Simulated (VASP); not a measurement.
Input of a VASP 6.6.1 run:

INCAR

```
SYSTEM = SrSb12Ru4
ALGO = Normal
EDIFF = 1E-7
EDIFFG = -0.005
ENCUT = 600
GGA = PS
IBRION = 2
ISIF = 3
ISMEAR = 1
KPAR = 4
LASPH = .TRUE.
LCHARG = .FALSE.
LREAL = .FALSE.
LWAVE = .FALSE.
NELM = 80
NSW = 90
PREC = Accurate
SIGMA = 0.1
```

KPOINTS

```
k-points
0
G
  6 6 6
  0 0 0
```

Contents of POSCAR:

```
SrSb12Ru4                               
1.0
   -4.6434429407      4.6434429407      4.6434429407
    4.6434429407     -4.6434429407      4.6434429407
    4.6434429407      4.6434429407     -4.6434429407
  Sr              Sb              Ru            
     1    12     4
Direct
     1.0000000000000000    1.0000000000000000    1.0000000000000000
     0.1597216237288343    0.3425473216551108    0.5022689453839451
     0.8171743020737234    0.1597216237288343    0.6574526783448892
     0.6574526783448892    0.4977310546160549    0.8402783762711658
     0.4977310546160549    0.8402783762711658    0.6574526783448892
     0.3425473216551108    0.1828256979262765    0.8402783762711658
     0.5022689453839451    0.1597216237288343    0.3425473216551108
     0.3425473216551108    0.5022689453839451    0.1597216237288343
     0.6574526783448892    0.8171743020737234    0.1597216237288343
     0.1828256979262765    0.8402783762711658    0.3425473216551108
     0.8402783762711658    0.6574526783448892    0.4977310546160549
     0.8402783762711658    0.3425473216551108    0.1828256979262765
     0.1597216237288343    0.6574526783448892    0.8171743020737234
     1.0000000000000000    1.0000000000000000    0.5000000000000000
     1.0000000000000000    0.5000000000000000    1.0000000000000000
     0.5000000000000000    0.5000000000000000    0.5000000000000000
     0.5000000000000000    1.0000000000000000    1.0000000000000000
```

Potentials or basis: VASP PAW PBE potentials, release 64 (Sr_sv, Sb, Ru_pv).

Command:

```sh
$ cat potpaw_PBE.64/Sr_sv/POTCAR potpaw_PBE.64/Sb/POTCAR potpaw_PBE.64/Ru_pv/POTCAR > POTCAR
$ mpirun -np 4 vasp_std > vasp.out
```

Task: Predict the band gap on the k mesh.

Result: Zero (bands 63 and 64 overlap by 0.68 eV).

Task: Estimate the relaxed cell.

Result: a = 8.044 Å, b = 8.044 Å, c = 8.044 Å, α = 109.47°, β = 109.47°, γ = 109.47°.

Task: Predict the space group after relaxing (to 0.1 Å).

Result: Im-3 (No. 204).

Task: Estimate the relaxed volume.

Result: 23.57 Å³/atom.

Final structure:
```
Sr Sb Ru
1.0
    -4.64414    4.64414    4.64414
     4.64414   -4.64414    4.64414
     4.64414    4.64414   -4.64414
Sr Sb Ru
1 12 4
Direct
  0.00000 0.00000 0.00000
  0.15972 0.34256 0.50228
  0.81715 0.15972 0.65744
  0.65744 0.49772 0.84028
  0.49772 0.84028 0.65744
  0.34256 0.18285 0.84028
  0.50228 0.15972 0.34256
  0.34256 0.50228 0.15972
  0.65744 0.81715 0.15972
  0.18285 0.84028 0.34256
  0.84028 0.65744 0.49772
  0.84028 0.34256 0.18285
  0.15972 0.65744 0.81715
  0.00000 0.00000 0.50000
  0.00000 0.50000 0.00000
  0.50000 0.50000 0.50000
  0.50000 0.00000 0.00000
```

Caveat: the PAW data sets were made with another functional, which shifts forces and pressure a little; spin-orbit coupling is left out, which moves the levels of the heavy elements.

The PBEsol cell relaxation behind this (17 atoms in its input) took 13 min of wall time on 4 MPI ranks of Intel Xeon Platinum 8259CL (Skylake/Cascade Lake). The host was shared with other jobs, which can slow a run.
